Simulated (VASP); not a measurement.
# CdAg (Pm-3m) in VASP: a series of runs

CdAg is run at these levels: r2SCAN; tasks: single point, relaxation of cell and atoms.

All numbers are computed with VASP 6.6.1; they aren't measurements. Logs are shortened: lines on timing, memory, paths and dates and some standing lists are left out, and cuts for length are marked.

**1. The cell of the first run**

Symmetry: Pm-3m, No. 221, cubic system. The conventional cell has a = 3.345 Å, b = 3.345 Å, c = 3.345 Å, α = 90.00°, β = 90.00°, γ = 90.00°. Within 3.8 Å of Cd (site symmetry m-3m) lie 8 Ag at 2.90 Å and 6 Cd at 3.34 Å. Within 3.8 Å of Ag (site symmetry m-3m) lie 8 Cd at 2.90 Å and 6 Ag at 3.34 Å.

**2. Single point, r2SCAN**

Input file POSCAR:

```
CdAg
1.0
    3.3448129092      0.0000000000      0.0000000000
    0.0000000000      3.3448129092      0.0000000000
    0.0000000000      0.0000000000      3.3448129092
Cd Ag
1 1
Direct
    0.5000000000      0.5000000000      0.5000000000
    0.0000000000      0.0000000000      0.0000000000
```

Input file INCAR.step1:

```
PREC = Accurate ; ENCUT = 520
ISMEAR = -1 ; SIGMA = 0.1
LREAL = F ; LASPH = T
NELM = 80 ; NBANDS = 18
GGA = PE ; ALGO = Normal
EDIFF = 1E-4 ; LWAVE = T
LCHARG = F
```

Input file INCAR.step2:

```
PREC = Accurate ; ENCUT = 520
EDIFF = 1E-7 ; ISMEAR = -1
SIGMA = 0.1 ; LREAL = F
LASPH = T ; NELM = 80
ALGO = Normal ; ISIF = 2
LWAVE = F ; LCHARG = F
METAGGA = R2SCAN ; LMIXTAU = T
NBANDS = 18 ; ISTART = 1
```

Input file KPOINTS:

```
Automatic mesh
0
Gamma
  14 14 14
```

Potentials or basis: VASP PAW PBE potentials, release 64 (Cd, Ag).

Started as:

```sh
$ cat potpaw_PBE.64/Cd/POTCAR potpaw_PBE.64/Ag/POTCAR > POTCAR
$ cp INCAR.step1 INCAR
$ mpirun -np 1 vasp_std > vasp.out
$ cp INCAR.step2 INCAR
$ mpirun -np 1 vasp_std > vasp.out
```

OUTCAR:

```text
PREC = Accurate
   ENCUT = 520
   EDIFF = 1E-7
   ISMEAR = -1
   LREAL = F
   LASPH = T
   NELM = 80
   ISIF = 2
   METAGGA = R2SCAN
   ISTART = 1

 ion  position               nearest neighbor table
   1  0.500  0.500  0.500-   2 2.90   2 2.90   2 2.90   2 2.90   2 2.90   2 2.90   2 2.90   2 2.90

   2  0.000  0.000  0.000-   1 2.90   1 2.90   1 2.90   1 2.90   1 2.90   1 2.90   1 2.90   1 2.90

  LATTYP: Found a simple cubic cell.
 ALAT       =     3.3448129092

  Lattice vectors:

 A1 = (   3.3448129092,   0.0000000000,   0.0000000000)
 A2 = (   0.0000000000,   3.3448129092,   0.0000000000)
 A3 = (   0.0000000000,   0.0000000000,   3.3448129092)

Analysis of symmetry for initial positions (statically):
=====================================================================
 Subroutine PRICEL returns:
 Original cell was already a primitive cell.

 Routine SETGRP: Setting up the symmetry group for a
 simple cubic supercell.

 Subroutine GETGRP returns: Found 48 space group operations
 (whereof 48 operations were pure point group operations)
 out of a pool of 48 trial point group operations.

The static configuration has the point symmetry O_h .

Analysis of symmetry for dynamics (positions and initial velocities):
=====================================================================
 Subroutine PRICEL returns:
 Original cell was already a primitive cell.

 Routine SETGRP: Setting up the symmetry group for a
 simple cubic supercell.

 Subroutine GETGRP returns: Found 48 space group operations
 (whereof 48 operations were pure point group operations)
 out of a pool of 48 trial point group operations.

The dynamic configuration has the point symmetry O_h .

 Subroutine INISYM returns: Found 48 space group operations
 (whereof 48 operations are pure point group operations),
 and found     1 'primitive' translations

----------------------------------------------------------------------------------------

                                     Primitive cell

  volume of cell :      37.4210

  direct lattice vectors                    reciprocal lattice vectors
     3.344812909  0.000000000  0.000000000     0.298970384  0.000000000  0.000000000
     0.000000000  3.344812909  0.000000000     0.000000000  0.298970384  0.000000000
     0.000000000  0.000000000  3.344812909     0.000000000  0.000000000  0.298970384

  length of vectors
     3.344812909  3.344812909  3.344812909     0.298970384  0.298970384  0.298970384

  position of ions in fractional coordinates (direct lattice)
     0.500000000  0.500000000  0.500000000
     0.000000000  0.000000000  0.000000000

  ion indices of the primitive-cell ions
   primitive index   ion index
                 1           1
                 2           2

----------------------------------------------------------------------------------------

 KPOINTS: Automatic mesh

Automatic generation of k-mesh.
 Grid dimensions read from file:
 generate k-points for:   14   14   14

 Generating k-lattice:

  Cartesian coordinates                     Fractional coordinates (reciprocal lattice)
     0.021355027  0.000000000  0.000000000     0.071428571  0.000000000  0.000000000
     0.000000000  0.021355027  0.000000000     0.000000000  0.071428571  0.000000000
     0.000000000  0.000000000  0.021355027     0.000000000  0.000000000  0.071428571

  Length of vectors
     0.021355027  0.021355027  0.021355027

  Shift w.r.t. Gamma in fractional coordinates (k-lattice)
     0.000000000  0.000000000  0.000000000

 Subroutine IBZKPT returns following result:
 ===========================================

 Found    120 irreducible k-points:

 Following reciprocal coordinates:
            Coordinates               Weight
  0.000000  0.000000  0.000000      1.000000
  0.071429  0.000000  0.000000      6.000000
  0.142857  0.000000  0.000000      6.000000
  0.214286  0.000000  0.000000      6.000000
  0.285714  0.000000  0.000000      6.000000
  0.357143  0.000000  0.000000      6.000000
[... 16 lines left out ...]
  0.285714  0.214286  0.000000     24.000000
  0.357143  0.214286  0.000000     24.000000
 [... further k-points ...]
   k-points           NKPTS =    120   k-points in BZ     NKDIM =    120   number of bands    NBANDS=     18
   number of dos      NEDOS =    301   number of ions     NIONS =      2
   total plane-waves  NPLWV =  21952
   dimension x,y,z NGX =    28 NGY =   28 NGZ =   28
   dimension x,y,z NGXF=    56 NGYF=   56 NGZF=   56
   ions per type =               1   1
   NGX,Y,Z   is equivalent  to a cutoff of  13.92, 13.92, 13.92 a.u.
   NGXF,Y,Z  is equivalent  to a cutoff of  27.83, 27.83, 27.83 a.u.
 SYSTEM =  unknown system
   PREC   = accura    normal or accurate (medium, high low for compatibility)
   ISTART =      1    job   : 0-new  1-cont  2-samecut
   ICHARG =      0    charge: 1-file 2-atom 10-const
   ISPIN  =      1    spin polarized calculation?
   LNONCOLLINEAR =      F non collinear calculations
   LSORBIT =      F    spin-orbit coupling
   LASPH  =      T    aspherical Exc in radial PAW
   ENCUT  =  520.0 eV  38.22 Ry    6.18 a.u.   6.22  6.22  6.22*2*pi/ulx,y,z
   NELM   =     80;   NELMIN=  2; NELMDL=  0     # of ELM steps
   EDIFF  = 0.1E-06   stopping-criterion for ELM
   LREAL  =      F    real-space projection
   EDIFFG = 0.1E-05   stopping-criterion for IOM
   NSW    =      0    number of steps for IOM
   IBRION =     -1    ionic relax: 0-MD 1-quasi-New 2-CG
   NFREE  =      0    steps in history (QN), initial steepest desc. (CG)
   ISIF   =      2    stress and relaxation
   ISYM   =      2    0-nonsym 1-usesym 2-fastsym
   POTIM  = 0.5000    time-step for ionic-motion
   TEBEG  =    0.0;   TEEND  =   0.0 temperature during run
   PSTRESS=    0.0 pullay stress
   NELECT =      23.0000    total number of electrons
   NUPDOWN=      -1.0000    fix difference up-down
   EMIN   =  10.00;   EMAX   =-10.00  energy-range for DOS
   EFERMI =   0.00;   METHOD = LEGACY
   ISMEAR =    -1;   SIGMA  =   0.10  broadening in eV -4-tet -1-fermi 0-gaus
   EFERMI_NEDOS =   21; number of points for ismear=-14 and -15
   IALGO  =     38    algorithm
   IMIX   =      4    mixing-type and parameters
     AMIX     =   0.40;   BMIX     =  1.00
     AMIX_MAG =   1.60;   BMIX_MAG =  1.00
  volume/ion in A,a.u.               =      18.71       126.26
  Fermi-wavevector in a.u.,A,eV,Ry     =   1.391914  2.630335 26.360247  1.937423
  Thomas-Fermi vector in A             =   2.515707
   LORBIT       =      0    0 simple, 1 ext, 2 COOP (PROOUT), +10 PAW based schemes
   METAGGA = R2SCAN    functional components
   LHFCALC =     F    Hartree Fock is set to
   AEXX    =    0.0000 exact exchange contribution
   IVDW    =     0    specifies the selected vdW correction
   LEPSILON=     F    determine dielectric tensor
   LRPA    =     F    only Hartree local field effects (RPA)
 non-spin polarized calculation
  energy-cutoff  :      520.00
  volume of cell :       37.42
 maximum number of plane-waves:      1024
 NGX is ok and might be reduce to    28
   NGX = 13   NGY = 13   NGZ = 13

 number of electron      22.9999992 magnetization

 Free energy of the ion-electron system (eV)
  ---------------------------------------------------
  ext. energy  EPLUGINS =         0.00000000
  ---------------------------------------------------
  free energy    TOTEN  =       -41.58353769 eV

  energy without entropy =      -41.56816660  energy(sigma->0) =      -41.57585214

 E-fermi :   5.7194     XC(G=0): -12.5899

 val. band max:        5.6012401873   @ k =   0.3571   0.2857   0.0714
 cond. band min:       5.7430351597   @ k =   0.2857   0.0000   0.0000
 fundamental gap:      0.1417949723
 Fermi energy:         5.7194329157

 k-point     1 :       0.0000    0.0000    0.0000
  band No.  band energies     occupation
      1      -4.1998      2.00000
      2      -4.1998      2.00000
      3      -3.4942      2.00000
      4      -3.4942      2.00000
      5      -3.4942      2.00000
      6      -3.3152      2.00000
[... 10 lines left out ...]
     17      16.6415      0.00000
     18      23.2920      0.00000

 k-point     2 :       0.0714    0.0000    0.0000
  band No.  band energies     occupation
      1      -4.1894      2.00000
      2      -4.1728      2.00000
      3      -3.5008      2.00000
      4      -3.5008      2.00000
      5      -3.4885      2.00000
      6      -3.2337      2.00000
[... 10 lines left out ...]
     17      17.2147      0.00000
     18      22.9151      0.00000

 k-point     3 :       0.1429    0.0000    0.0000
  band No.  band energies     occupation
      1      -4.1601      2.00000
      2      -4.0993      2.00000
      3      -3.5192      2.00000
      4      -3.5192      2.00000
      5      -3.4725      2.00000
      6      -2.9887      2.00000
[... 10 lines left out ...]
     17      18.8810      0.00000
     18      22.0948      0.00000

 k-point     4 :       0.2143    0.0000    0.0000
  band No.  band energies     occupation
      1      -4.1170      2.00000
      2      -3.9967      2.00000
      3      -3.5457      2.00000
      4      -3.5457      2.00000
      5      -3.4491      2.00000
      6      -2.5835      2.00000
[... 375 lines left out ...]
      4      -3.6096      2.00000
      5      -3.4814      2.00000
      6      -1.8298      2.00000
[... 10 lines left out ...]
     17      20.8213      0.00000
     18      21.0670      0.00000

 k-point    23 :       0.2857    0.2143    0.0000
  band No.  band energies     occupation
      1      -3.9840      2.00000
      2      -3.7911      2.00000
      3      -3.7016      2.00000
      4      -3.6419      2.00000
      5      -3.5049      2.00000
      6      -1.3292      2.00000
[... 10 lines left out ...]
     17      20.2128      0.00000
     18      21.1535      0.00000

 k-point    24 :       0.3571    0.2143    0.0000
  band No.  band energies     occupation
      1      -3.9551      2.00000
      2      -3.8492      2.00000
      3      -3.6692      2.00000
      4      -3.5985      2.00000
      5      -3.5284      2.00000
      6      -0.8089      2.00000
[... 10 lines left out ...]
     17      19.4243      0.00000
     18      19.7718      0.00000

 [... further k-points ...]

------------------------ aborting loop because EDIFF is reached ----------------------------------------

  FORCE on cell =-STRESS in cart. coord.  units (eV):
  Direction    XX          YY          ZZ          XY          YZ          ZX
  --------------------------------------------------------------------------------------
  -------------------------------------------------------------------------------------
  Total        0.1004802      0.1004802      0.1004802      0.0000000      0.0000000     -0.0000000
  in kB        4.3020516      4.3020516      4.3020516      0.0000000      0.0000000     -0.0000000
  external PRESSURE =       4.3020516 kB  Pullay stress =       0.0000000 kB

 VOLUME and BASIS-vectors are now :
 -----------------------------------------------------------------------------
  energy-cutoff  :      520.00
  volume of cell :       37.42
      direct lattice vectors                 reciprocal lattice vectors
     3.344812909  0.000000000  0.000000000     0.298970384  0.000000000  0.000000000
     0.000000000  3.344812909  0.000000000     0.000000000  0.298970384  0.000000000
     0.000000000  0.000000000  3.344812909     0.000000000  0.000000000  0.298970384

 POSITION                                       TOTAL-FORCE (eV/Angst)
 -----------------------------------------------------------------------------------
      1.67241      1.67241      1.67241         0.000000      0.000000      0.000000
      0.00000      0.00000      0.00000         0.000000      0.000000      0.000000
 -----------------------------------------------------------------------------------
    total drift:                                0.000000      0.000000      0.000000

  FREE ENERGIE OF THE ION-ELECTRON SYSTEM (eV)
  ---------------------------------------------------
  free  energy   TOTEN  =       -41.5835376855 eV

  energy  without entropy=      -41.5681666020  energy(sigma->0) =      -41.57585214
```

Wall time 4.4 min (1 thread of AMD EPYC 9R14 (Zen 4), shared host); peak memory 0.19 GiB.

What came out:

```yaml
Free_energy: -41.5835 eV
Pressure: 0.4 GPa
Band_gap_on_the_k_mesh: zero (an odd number of electrons rules out a gap without spin polarisation)
```

Caveat: the PAW data sets were made with another functional, which shifts forces and pressure a little.

[end of part 1 of 2]

The gap in the log of VASP goes by the Fermi energy; the results here count the filled bands.